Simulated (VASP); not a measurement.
# BaB2Ir2 (I4/mmm) in VASP: single point with PBEsol

Aim: the single point of BaB2Ir2 with PBEsol.

All numbers are computed with VASP 6.6.1; they aren't measurements. Logs are shortened: lines on timing, memory, paths and dates and some standing lists are left out, and cuts for length are marked.

## 1. The cell of the first run

Symmetry: I4/mmm, No. 139, tetragonal system. The conventional cell has a = 3.912 Å, b = 3.912 Å, c = 11.277 Å, α = 90.00°, β = 90.00°, γ = 90.00°. Within 4.5 Å of Ba (site symmetry 4/mmm) lie 10 B at 3.43 to 3.61 Å and 8 Ir at 3.43 Å and 4 Ba at 3.91 Å. Within 2.8 Å of B (site symmetry 4mm) lie 4 Ir at 2.11 Å. Within 2.8 Å of Ir (site symmetry -4m2) lie 4 B at 2.11 Å and 4 Ir at 2.77 Å.

## 2. Single point, PBEsol

POSCAR

```
BaB2Ir2
1.0
   -1.9561701239      1.9561701239      5.6386737807
    1.9561701239     -1.9561701239      5.6386737807
    1.9561701239      1.9561701239     -5.6386737807
Ba B Ir
1 2 2
Direct
    0.0000000000      0.0000000000      0.0000000000
    0.3200475251      0.3200475251      0.0000000000
    0.6799524749      0.6799524749      0.0000000000
    0.7500000000      0.2500000000      0.5000000000
    0.2500000000      0.7500000000      0.5000000000
```

INCAR.step1

```
ALGO = Fast ; EDIFF = 1E-6
ENCUT = 520 ; GGA = PS
ISIF = 2 ; ISMEAR = 0
LASPH = True ; LCHARG = True
LMAXMIX = 4 ; LREAL = False
LWAVE = False ; NBANDS = 25
NELM = 60 ; PREC = Accurate
SIGMA = 0.1
```

KPOINTS.step1

```
k-points
0
Gamma
  12 12 12
```

INCAR.step2

```
ALGO = Fast ; EDIFF = 1E-6
ENCUT = 520 ; GGA = PS
ICHARG = 11 ; ISIF = 2
ISMEAR = -5 ; LASPH = True
LCHARG = False ; LMAXMIX = 4
LORBIT = 11 ; LREAL = False
LWAVE = False ; NEDOS = 2001
NELM = 60 ; PREC = Accurate
SIGMA = 0.1
```

KPOINTS.step2

```
k-points
0
Gamma
  18 18 18
```

Potentials or basis: VASP PAW PBE potentials, release 64 (Ba_sv, B, Ir).

The run is started by

```console
$ cat potpaw_PBE.64/Ba_sv/POTCAR potpaw_PBE.64/B/POTCAR potpaw_PBE.64/Ir/POTCAR > POTCAR
$ cp INCAR.step1 INCAR
$ cp KPOINTS.step1 KPOINTS
$ mpirun -np 1 vasp_std > vasp.out
$ cp INCAR.step2 INCAR
$ cp KPOINTS.step2 KPOINTS
$ mpirun -np 1 vasp_std > vasp.out
```

OUTCAR:

```text
EDIFF = 1E-6
   ENCUT = 520
   GGA = PS
   ICHARG = 11
   ISIF = 2
   ISMEAR = -5
   LASPH = True
   LORBIT = 11
   LREAL = False
   NELM = 60
   PREC = Accurate

 ion  position               nearest neighbor table
   1  0.000  0.000  0.000-   2 3.43   3 3.43   3 3.43   3 3.43   3 3.43   2 3.43   2 3.43   2 3.43
                             5 3.43   5 3.43   4 3.43   4 3.43   4 3.43   5 3.43   5 3.43   4 3.43
   2  0.320  0.320  0.000-   4 2.11   5 2.11   5 2.11   4 2.11   1 3.43   1 3.43   1 3.43   1 3.43

   3  0.680  0.680  0.000-   5 2.11   4 2.11   4 2.11   5 2.11   1 3.43   1 3.43   1 3.43   1 3.43

   4  0.750  0.250  0.500-   2 2.11   3 2.11   2 2.11   3 2.11   5 2.77   5 2.77   5 2.77   5 2.77
                             1 3.43   1 3.43   1 3.43   1 3.43
   5  0.250  0.750  0.500-   2 2.11   3 2.11   2 2.11   3 2.11   4 2.77   4 2.77   4 2.77   4 2.77
                             1 3.43   1 3.43   1 3.43   1 3.43

  LATTYP: Found a body centered tetragonal cell.
 ALAT       =     3.9123402478
 C/A-ratio  =     2.8825068494

  Lattice vectors:

 A1 = (  -1.9561701239,   1.9561701239,   5.6386737807)
 A2 = (   1.9561701239,  -1.9561701239,   5.6386737807)
 A3 = (   1.9561701239,   1.9561701239,  -5.6386737807)

Analysis of symmetry for initial positions (statically):
=====================================================================
 Subroutine PRICEL returns:
 Original cell was already a primitive cell.

 Routine SETGRP: Setting up the symmetry group for a
 body centered tetragonal supercell.

 Subroutine GETGRP returns: Found 16 space group operations
 (whereof 16 operations were pure point group operations)
 out of a pool of 16 trial point group operations.

The static configuration has the point symmetry D_4h.

Analysis of symmetry for dynamics (positions and initial velocities):
=====================================================================
 Subroutine PRICEL returns:
 Original cell was already a primitive cell.

 Routine SETGRP: Setting up the symmetry group for a
 body centered tetragonal supercell.

 Subroutine GETGRP returns: Found 16 space group operations
 (whereof 16 operations were pure point group operations)
 out of a pool of 16 trial point group operations.

The dynamic configuration has the point symmetry D_4h.

 Subroutine INISYM returns: Found 16 space group operations
 (whereof 16 operations are pure point group operations),
 and found     1 'primitive' translations

[... 113 lines left out ...]
   NELECT =      34.0000    total number of electrons
   NUPDOWN=      -1.0000    fix difference up-down
   EMIN   =  10.00;   EMAX   =-10.00  energy-range for DOS
   EFERMI =   0.00;   METHOD = LEGACY
   ISMEAR =    -5;   SIGMA  =   0.10  broadening in eV -4-tet -1-fermi 0-gaus
   EFERMI_NEDOS =   21; number of points for ismear=-14 and -15
   IALGO  =     68    algorithm
   IMIX   =      4    mixing-type and parameters
     AMIX     =   0.40;   BMIX     =  1.00
     AMIX_MAG =   1.60;   BMIX_MAG =  1.00
  volume/ion in A,a.u.               =      17.26       116.49
  Fermi-wavevector in a.u.,A,eV,Ry     =   1.200101  2.267862 19.595682  1.440242
  Thomas-Fermi vector in A             =   2.335946
   LORBIT       =     11    0 simple, 1 ext, 2 COOP (PROOUT), +10 PAW based schemes
   GGA     = PS    functional components
   LHFCALC =     F    Hartree Fock is set to
   AEXX    =    0.0000 exact exchange contribution
   IVDW    =     0    specifies the selected vdW correction
   LEPSILON=     F    determine dielectric tensor
   LRPA    =     F    only Hartree local field effects (RPA)
 non-spin polarized calculation
 RMM-DIIS sequential band-by-band and
 Fermi weights with tetrahedron method with Bloechl corrections
  energy-cutoff  :      520.00
  volume of cell :       86.31
 maximum number of plane-waves:      2361

 number of electron      34.0000000 magnetization

 Free energy of the ion-electron system (eV)
  ---------------------------------------------------
  ext. energy  EPLUGINS =         0.00000000
  ---------------------------------------------------
  free energy    TOTEN  =       -38.25767880 eV

  energy without entropy =      -38.25767880  energy(sigma->0) =      -38.25767880

 E-fermi :   5.5134     XC(G=0): -11.0932

 val. band max:        5.5436536045   @ k =  -0.2222  -0.2222   0.2222
 cond. band min:       5.4821040154   @ k =  -0.3333   0.3333   0.1111
 fundamental gap:     -0.0615495891
 Fermi energy:         5.5134066446

 k-point     1 :       0.0000    0.0000    0.0000
  band No.  band energies     occupation
      1     -22.0871      2.00000
      2      -7.4906      2.00000
      3      -7.0364      2.00000
      4      -7.0364      2.00000
      5      -5.7627      2.00000
      6      -3.7759      2.00000
[... 565 lines left out ...]
     20       7.6472      0.00000
     21       9.2871      0.00000

 [... further k-points ...]

------------------------ aborting loop because EDIFF is reached ----------------------------------------

  FORCE on cell =-STRESS in cart. coord.  units (eV):
  Direction    XX          YY          ZZ          XY          YZ          ZX
  --------------------------------------------------------------------------------------
  -------------------------------------------------------------------------------------
  Total        0.6844380      0.6844380      0.6305166      0.0000000     -0.0000000      0.0000000
  in kB       12.7055800     12.7055800     11.7046088      0.0000000     -0.0000000      0.0000000
  external PRESSURE =      12.3719230 kB  Pullay stress =       0.0000000 kB

 VOLUME and BASIS-vectors are now :
 -----------------------------------------------------------------------------
  energy-cutoff  :      520.00
  volume of cell :       86.31
      direct lattice vectors                 reciprocal lattice vectors
    -1.956170124  1.956170124  5.638673781     0.000000000  0.255601491  0.088673333
     1.956170124 -1.956170124  5.638673781     0.255601491  0.000000000  0.088673333
     1.956170124  1.956170124 -5.638673781     0.255601491  0.255601491  0.000000000

 POSITION                                       TOTAL-FORCE (eV/Angst)
 -----------------------------------------------------------------------------------
      0.00000      0.00000      0.00000         0.000000      0.000000     -0.000000
      0.00000      0.00000      3.60929         0.000000      0.000000      0.075906
      0.00000      0.00000      7.66806        -0.000000     -0.000000     -0.075906
     -0.00000      1.95617      2.81934         0.000000      0.000000     -0.000000
      1.95617     -0.00000      2.81934         0.000000      0.000000     -0.000000
 -----------------------------------------------------------------------------------
    total drift:                                0.000000     -0.000000      0.000000

  FREE ENERGIE OF THE ION-ELECTRON SYSTEM (eV)
  ---------------------------------------------------
  free  energy   TOTEN  =       -38.2576788002 eV

  energy  without entropy=      -38.2576788002  energy(sigma->0) =      -38.25767880

 total charge

# of ion       s       p       d       tot
------------------------------------------
    1        2.015   5.585   0.376   7.976
    2        0.709   1.084   0.000   1.793
    3        0.709   1.084   0.000   1.793
    4        0.713   0.789   7.228   8.729
    5        0.713   0.789   7.228   8.729
--------------------------------------------------
tot          4.859   9.330  14.832  29.021
```

OUTCAR.step1:

```text
EDIFF = 1E-6
   ENCUT = 520
   GGA = PS
   ISIF = 2
[... 912 lines left out ...]
      0.00000      0.00000      3.60929         0.000000      0.000000      0.076284
      0.00000      0.00000      7.66806        -0.000000     -0.000000     -0.076284
     -0.00000      1.95617      2.81934        -0.000000     -0.000000     -0.000000
      1.95617     -0.00000      2.81934        -0.000000     -0.000000     -0.000000
 -----------------------------------------------------------------------------------
    total drift:                                0.000000     -0.000000      0.000000

  FREE ENERGIE OF THE ION-ELECTRON SYSTEM (eV)
  ---------------------------------------------------
  free  energy   TOTEN  =       -38.2586606113 eV

  energy  without entropy=      -38.2509510943  energy(sigma->0) =      -38.25480585
```

It took 23 min on 1 thread of Intel Xeon 6975P-C (Granite Rapids), shared host; peak memory 1.1 GiB.

Results:

| Item | Value |
| --- | --- |
| Valence electrons inside the program's atomic spheres | Ba 7.98; B 1.79; Ir 8.73 |

Levels at points of the mesh, in eV from the Fermi level:
```csv
k point,band 13,band 14,band 15,band 16,band 17,band 18,band 19,band 20,band 21
"(0.00, 0.00, 0.00)",-2.78,-1.78,-0.83,-0.20,-0.20,-0.08,0.78,1.21,4.58
"(0.50, 0.00, 0.00)",-3.28,-3.13,-3.05,-2.49,-0.01,0.48,2.41,2.90,4.50
"(0.50, 0.50, 0.00)",-3.18,-2.51,-1.07,-1.06,-1.01,-0.31,1.54,1.59,1.65
"(0.50, 0.50, 0.50)",-2.84,-2.31,-0.83,0.39,0.39,1.18,1.21,2.15,2.48
```

Caveat: the PAW data sets were made with another functional, which shifts forces and pressure a little; spin-orbit coupling is left out, which moves the levels of the heavy elements.
